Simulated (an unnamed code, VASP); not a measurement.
# TiO2 in two plane-wave programs

Aim: how closely do two programs agree when they are given the same cell, functional and k mesh? Of the first pair: The structure shown is the start of the unnamed-code relaxation below; VASP solves that cell, so the two are compared at the walk's first step.

Main program and level: unnamed code; plane waves, with VASP 6.6.1 beside it; PBE.

### Step 1. The starting structure

The cell holds 3 atoms: 1 Ti and 2 O. Cell: a = 2.765 Å, b = 2.765 Å, c = 28.414 Å, α = 90.0°, β = 90.0°, γ = 120.0°. Vacuum lies along c. The height across the vacuum is the one that the program set for its solve, not the one typed.

### Step 2. The unnamed code: relaxation, PBE

The unnamed code runs on its default PAW (the set named soft_2) files.

The two programs are compared at the cell with which this relaxation starts, whose forces are those of its first step.

File input.yaml:

```yaml
crystal:
  lattice:
    - [2.76464216, 0.0, 0.0]
    - [-1.38232108, 2.39425035, 0.0]
    - [0.0, 0.0, 18.8475]
  atoms:
    - { symbol: Ti, position: [0.0, 0.0, 0.5] }
    - { symbol: O, position: [0.33333333, 0.66666667, 0.43879176] }
    - { symbol: O, position: [0.66666667, 0.33333333, 0.56120824] }
  periodic: [true, true, false]
kpoints:
  mp_grid: { grid: [11, 11, 1] }
scf:
  occupations: { method: fermi_dirac, width: 0.05 }
hamiltonian:
  xc: pbe
  pseudopotentials: { kind: paw }
output:
  forces: true
  stress: true
relax:
  f_tol: 0.02
  max_steps: 50
  cell: {}
```

On the command line:

```
> dft run input.yaml --threads 4 --pin off --max-ram 8192MiB --backend cpu --events-out ev --progress --plain --runs-dir out
```

Numbers of over 12 decimals in the logs are rounded to 6 here.

The log of the run:

```text
Warning: crystal.periodic: the lattice vector that does not repeat stood 0.000° off the slab's normal, 18.848 Å along it as the deck builds it. The run solves the slab on a vector along the normal, 28.414 Å long, with every atom where it was (on the deck's vector they left 16.54 Å outside them, and the widest stretch free of ions among them is 1.15 Å). A fractional position that the run reports is one of the run's ce [...]
crystal.periodic: the lattice vector that does not repeat stood 0.000° off the slab's normal, 18.848 Å along it as the deck builds it. The run solves the slab on a vector along the normal, 28.414 Å long, with every atom where it was (on the deck's vector they left 16.54 Å outside them, and the widest stretch free of ions among them is 1.15 Å). A fractional position that the run reports is one of the run's cell, which [...]
Engine: dft, x86_64-unknown-linux-gnu
Pseudopotentials: kind: paw
Pseudopotential: Ti, paw, valence charge 12, recommended cutoff 420 eV (normal), Ti.paw
Pseudopotential: O, paw, valence charge 6, recommended cutoff 420 eV (normal), O.paw
Functional definition: PBE
  parameter kappa = 0.804
  parameter beta = 0.066725
  exchange = pbe_x(kappa = kappa, mu = beta*pi^2/3)
  correlation = pbe_c(beta = beta)
Crystal: 3 atoms, lattice volume = 188.082 Å³
Basis set: ecut = 420 eV, 3659 PW (Γ), exchange–correlation on 40×40×384 points (8 copies of the dense FFT grid, shifted against one another)
Bands: 16, of which v1, the nominal top of the filled ones, is band 12 counted from 1 (11 counted from 0)
Symmetry: 12 space group operations
Space group: P-3m1 (ITA 164), of the structure as read, at distance tolerance 5.7e-5 Å
k-points: 16 of 121
Non-local potential: Ti, projectors of the file, l = 0: 3, l = 1: 2, l = 2: 3, l = 3: 1
Non-local potential: O, projectors of the file, l = 0: 2, l = 1: 2, l = 2: 1
PAW form: soft (Blöchl's): semilocal exchange-correlation on the pseudo side does not see the compensation charge
PAW one-centre angular grid: Ti, 590 points (default); XC on 64 Gauss nodes
PAW one-centre angular grid: O, 110 points (default); XC on 64 Gauss nodes
Initial density: superposition of atomic densities (neutral atoms: chi_scale 0, normalization atom), corrected by the library's trained network
Initial wavefunctions: pseudopotential atomic-orbital guess
Functional: x = pbe(κ = 0.804, μ = 0.219515), c = pbe(β = 0.066725)
SCF iter   1: F=—  HF=-3637.476909 eV  |F-HF|=—  |Δ(HF+E_count)|=         —  Δρ=4.01e-3  dr2=3.49e-2  ethr=1.77e-3  ⟨swp⟩=11.8  Hψ=2220  notcnv=0
preconditioner: auto → none  [insulator: Δε(μ)=1.869 eV  Ē_g=10.126 eV  σ=0.050 eV  W_gap=1.00  n_scr=16 (ndim 8)  ℏωp=10.8 eV  f_vac=0.814  D(μ)=0.00/eV (n_scr^D=0)  ε∞_Penn≈2.1]
[...]
SCF iter   4: F=—  HF=-3638.313862 eV  |F-HF|=—  |Δ(HF+E_count)|=   2.65e-4  Δρ=1.04e-4  dr2=4.79e-6  ethr=1.08e-6  ⟨swp⟩=2.7  Hψ=393  notcnv=0
SCF iter   5: F=—  HF=-3638.313910 eV  |F-HF|=—  |Δ(HF+E_count)|=   4.85e-5  Δρ=1.81e-5  dr2=2.27e-7  ethr=2.00e-8  ⟨swp⟩=3.6  Hψ=604  notcnv=0
SCF iter   6: F=—  HF=-3638.313982 eV  |F-HF|=—  |Δ(HF+E_count)|=   7.19e-5  Δρ=4.04e-6  dr2=1.89e-8  ethr=9.47e-10  ⟨swp⟩=3.4  Hψ=539  notcnv=0
SCF iter   7: F=—  HF=-3638.313983 eV  |F-HF|=—  |Δ(HF+E_count)|=   2.20e-7  Δρ=7.48e-7  dr2=5.38e-10  ethr=7.89e-11  ⟨swp⟩=3.1  Hψ=506  notcnv=0
SCF iter   8: F=—  HF=-3638.313983 eV  |F-HF|=—  |Δ(HF+E_count)|=   2.26e-8  Δρ=1.74e-7  dr2=4.96e-11  ethr=2.24e-12  ⟨swp⟩=3.6  Hψ=562  notcnv=0
SCF iter   9: F=-3638.313983 eV  HF=-3638.313983 eV  |F-HF|=3.18e-12  |Δ(HF+E_count)|=  8.73e-11  Δρ=3.55e-8  dr2=1.97e-12  ethr=1.00e-12  ⟨swp⟩=9.9  Hψ=1609  notcnv=0
SCF 6 converged in 9 iterations: F = -3638.313983 eV  dr2 = 1.97e-12
relax step   6: F+E_penalty+E_count = -3638.31398258 eV  Δ(F+E_penalty+E_count) = -5.764e-2 eV  max|allowed force component| = 1.481e-3 eV/Å  Δτ_max = 0.0000 Å  P = +1.405 N/m  Ω = 216.943 Å³  fix = [c, alpha, beta]  reactions: c +0.000 N/m  stress off target by 1.41e0 N/m on what of the cell is left free  SCF on the basis re-selected at this cell (its energy is not comparable with the rows above)  (9 SCF iters)
[...]
relax step   7: F+E_penalty+E_count = -3638.31657316 eV  Δ(F+E_penalty+E_count) = -2.591e-3 eV  max|allowed force component| = 6.547e-4 eV/Å  Δτ_max = 0.0070 Å  P = +0.211 N/m  Ω = 219.423 Å³  energy of the carried Pulay correction = -1.768e-3 eV  fix = [c, alpha, beta]  reactions: c +0.000 N/m  (6 SCF iters, dr2 threshold 3.00e-7 eV, accepted)
[...]
relax step   8: F+E_penalty+E_count = -3638.31633281 eV  Δ(F+E_penalty+E_count) = +2.404e-4 eV  max|allowed force component| = 2.679e-3 eV/Å  Δτ_max = 0.0011 Å  P = -0.010 N/m  Ω = 219.877 Å³  energy of the carried Pulay correction = -2.110e-3 eV  fix = [c, alpha, beta]  reactions: c -0.000 N/m  (4 SCF iters, dr2 threshold 7.36e-8 eV, accepted)
[...]
relax step   9: F+E_penalty+E_count = -3638.31850669 eV  Δ(F+E_penalty+E_count) = -2.174e-3 eV  max|allowed force component| = 2.757e-3 eV/Å  Δτ_max = 0.0000 Å  P = +0.008 N/m  Ω = 219.877 Å³  fix = [c, alpha, beta]  reactions: c +0.000 N/m  stress off target by 7.73e-3 N/m on what of the cell is left free  SCF on the basis re-selected at this cell (its energy is not comparable with the rows above)  (7 SCF iters)
basis re-selected at this cell: Δ(F+E_penalty+E_count) = -2.174e-3 eV, ΔP = +0.018 N/m vs the last step (what re-selecting the basis moved, of the pressure what is left beyond the Pulay correction that the steps carried, after the strain that the cell walked since its last selection, with what the two solves' SCF thresholds leave and, on support functions, any second-order correction that the steps lacked; it is no m [...]
SCF converged after 7 iterations
Free energy (F): -3638.318507 eV
Harris-Foulkes:  -3638.318507 eV  (|F-HF|=5.57e-10)
Internal energy: -3638.318507 eV  (E = F + TS)
E sigma→0 (E₀):  -3638.318507 eV
Fermi energy:    -6.896179 eV
--- Per-component energies (eV) ---
  E_band       = -598.003835
  E_kinetic    = 622.113094
  E_local      = -42967.288185  (includes V_loc(G=0)·N_el)
  E_nonlocal   = 98.330965
  E_hartree    = 21099.018542
  E_xc         = -246.083024
  E_vxc        = -311.591869  (∫ρ·V_xc dr)
  E_paw        = -1360.704393  (= ΣΔE_a)
  E_vpaw       = -237.609768  (= ΣTr[D̂ρ^β])
  E_aug_tail   = 0.005133  (compensation charges beyond the density's cutoff)
  E_ewald      = 19116.289361
  E_smearing   = -0.000000  (= −TS)
  E_closure    = -0.000000  (closes the sum)
  Σ components = -3638.318507   (vs F -3638.318507, Δ=0.00e0)
--- Forces (eV/Å), atoms counted from 1 ---
  atom   1  Ti    -0.00000000     0.00000000     0.00000000
  atom   2  O      0.00000000    -0.00000000     0.00275661
  atom   3  O      0.00000000     0.00000000    -0.00275661
  max |Σ_I F_I| component: 1.85e-17 eV/Å
--- 2D stress c σ (N/m, compression-positive) ---
        0.007729       0.000000      -0.000000
        0.000000       0.007729      -0.000000
       -0.000000      -0.000000       0.000000
  P = ½ c Tr σ = 0.0077 N/m
--- Relaxed structure (7 steps of the walk, 7 accepted, 2 SCFs on fresh bases) ---
  F+E_penalty+E_count = -3638.31850669 eV   max|allowed force component| = 2.757e-3 eV/Å   (the final SCF, on the basis selected at the relaxed cell)
  cell:  # Å, volume = 219.8765 Å³
    - [2.989194, 0.0, 0]
    - [-1.494597, 2.588718, 0]
    - [0, 0, 28.414489]
  atoms:
    - { symbol: Ti, position: [0, 0, 0.331653] }
    - { symbol: O, position: [0.333333, 0.666667, 0.297689] }
    - { symbol: O, position: [0.666667, 0.333333, 0.365617] }
```

Run time: 9.6 s. Hardware: 4 threads of Intel Xeon 6975P-C (Granite Rapids), shared host.

In the SCF lines HF is the Harris–Foulkes energy and dr2 the Hartree energy of the density residual, in eV; the loop may stop once dr2 is under the threshold and the program's other checks hold. Hψ counts applications of the Hamiltonian.

### Step 3. VASP: single point, PBE, start cell, pair 1

The same cell, functional, mesh and smearing now go to VASP, with its own data sets.

Lines of VASP's logs that name or quote its potential files are left out.

File INCAR:

```
SYSTEM = TiO2
PREC = Accurate
ENCUT = 520
EDIFF = 1E-06
NELM = 120
ISMEAR = -1
SIGMA = 0.05
LREAL = .FALSE.
ALGO = Normal
GGA = PE
NBANDS = 18
LASPH = .TRUE.
LORBIT = 11
LWAVE = .FALSE.
LCHARG = .FALSE.
ISIF = 2
LDIPOL = .TRUE.
IDIPOL = 3
DIPOL = 0.5 0.5 0.332
LVHAR = .TRUE.
GGA_COMPAT = .FALSE.
EFERMI = MIDGAP
NELMDL = -8
KPAR = 2
```

File POSCAR:

```
TiO2
1.0
    2.7646420000      0.0000000000      0.0000000000
   -1.3823210000      2.3942500000      0.0000000000
    0.0000000000      0.0000000000     28.4144890000
Ti O
1 2
Direct
    0.0000000000      0.0000000000      0.3316529817
    0.3333333333      0.6666666667      0.2910532018
    0.6666666667      0.3333333333      0.3722527616
```

File KPOINTS:

```
Automatic mesh
0
Gamma
11 11 1
0 0 0
```

Potentials, in the order of the species: Ti_sv and O (PBE family, release 64).

On the command line:

```
> mpirun -np 2 vasp_std
```

The log of the run:

```text
[banner, memory and clock lines left out]
running    2 mpi-ranks, on    1 nodes
 distrk:  each k-point on    1 cores,    2 groups
 distr:  one band on    1 cores,    1 groups

 POSCAR found type information on POSCAR TiO
 POSCAR found :  2 types and       3 ions
 LDA part: xc-table for (Slater+PW92), standard interpolation
 POSCAR, INCAR and KPOINTS ok, starting setup
 FFT: planning ... GRIDC
 FFT: planning ... GRID_SOFT
 FFT: planning ... GRID
 WAVECAR not read
 entering main loop
       N       E                     dE             d eps       ncg     rms          rms(c)
DAV:   1     0.230845967578E+03    0.23085E+03   -0.12101E+04   704   0.109E+03
DAV:   2     0.239375534813E+01   -0.22845E+03   -0.22064E+03   764   0.305E+02
DAV:   3    -0.314764942081E+02   -0.33870E+02   -0.33748E+02   882   0.121E+02
DAV:   4    -0.327576462342E+02   -0.12812E+01   -0.12798E+01   794   0.224E+01
DAV:   5    -0.328178969916E+02   -0.60251E-01   -0.60226E-01   858   0.392E+00
DAV:   6    -0.328193535268E+02   -0.14565E-02   -0.14565E-02   812   0.547E-01
DAV:   7    -0.328193770838E+02   -0.23557E-04   -0.23557E-04   894   0.744E-02
DAV:   8    -0.328193773368E+02   -0.25307E-06   -0.25307E-06   744   0.795E-03    0.223E+01
DAV:   9    -0.272285807833E+02    0.55908E+01   -0.53857E+01   770   0.809E+01    0.125E+01
DAV:  10    -0.261539088521E+02    0.10747E+01   -0.22573E+01   754   0.457E+01    0.887E+00
DAV:  11    -0.258675275506E+02    0.28638E+00   -0.52097E+00   632   0.281E+01    0.469E+00
DAV:  12    -0.256486926108E+02    0.21883E+00   -0.97003E-01   636   0.108E+01    0.941E-01
DAV:  13    -0.256552821288E+02   -0.65895E-02   -0.32950E-02   712   0.181E+00    0.119E+00
DAV:  14    -0.256430626079E+02    0.12220E-01   -0.48052E-02   686   0.279E+00    0.114E-01
[...]
DAV:  20    -0.256434281536E+02   -0.12477E-03   -0.36714E-05   720   0.609E-02    0.941E-03
DAV:  21    -0.256434655498E+02   -0.37396E-04   -0.82938E-06   668   0.289E-02    0.571E-03
DAV:  22    -0.256435300143E+02   -0.64465E-04   -0.67777E-06   678   0.131E-02    0.105E-03
DAV:  23    -0.256435413381E+02   -0.11324E-04   -0.57908E-07   576   0.493E-03    0.213E-03
DAV:  24    -0.256435555554E+02   -0.14217E-04   -0.92821E-07   610   0.791E-03    0.203E-03
DAV:  25    -0.256435565950E+02   -0.10396E-05   -0.73363E-08   448   0.305E-03    0.879E-04
DAV:  26    -0.256435593495E+02   -0.27544E-05   -0.75819E-08   476   0.301E-03    0.354E-04
DAV:  27    -0.256435600163E+02   -0.66680E-06   -0.11923E-08   438   0.820E-04
   1 F= -.25643560E+02 E0= -.25643560E+02  d E =-.375905E-09
```

(Continued in part 2 of 2.)

[Lines on the potential files, build, host, timing and source positions are cut from VASP's logs without a mark.]

[Logs are printed without paths, hosts, clocks, repeated set-up lines and the standing remarks that a program may print on its own settings, such as how far it seeks lower states.]

[Hosts, paths, dates, database ids (printed as entryN), source tags and the programs' standing remarks are cut or masked in the printed files.]

[VASP runs that did not converge can be left out without a line of their own.]
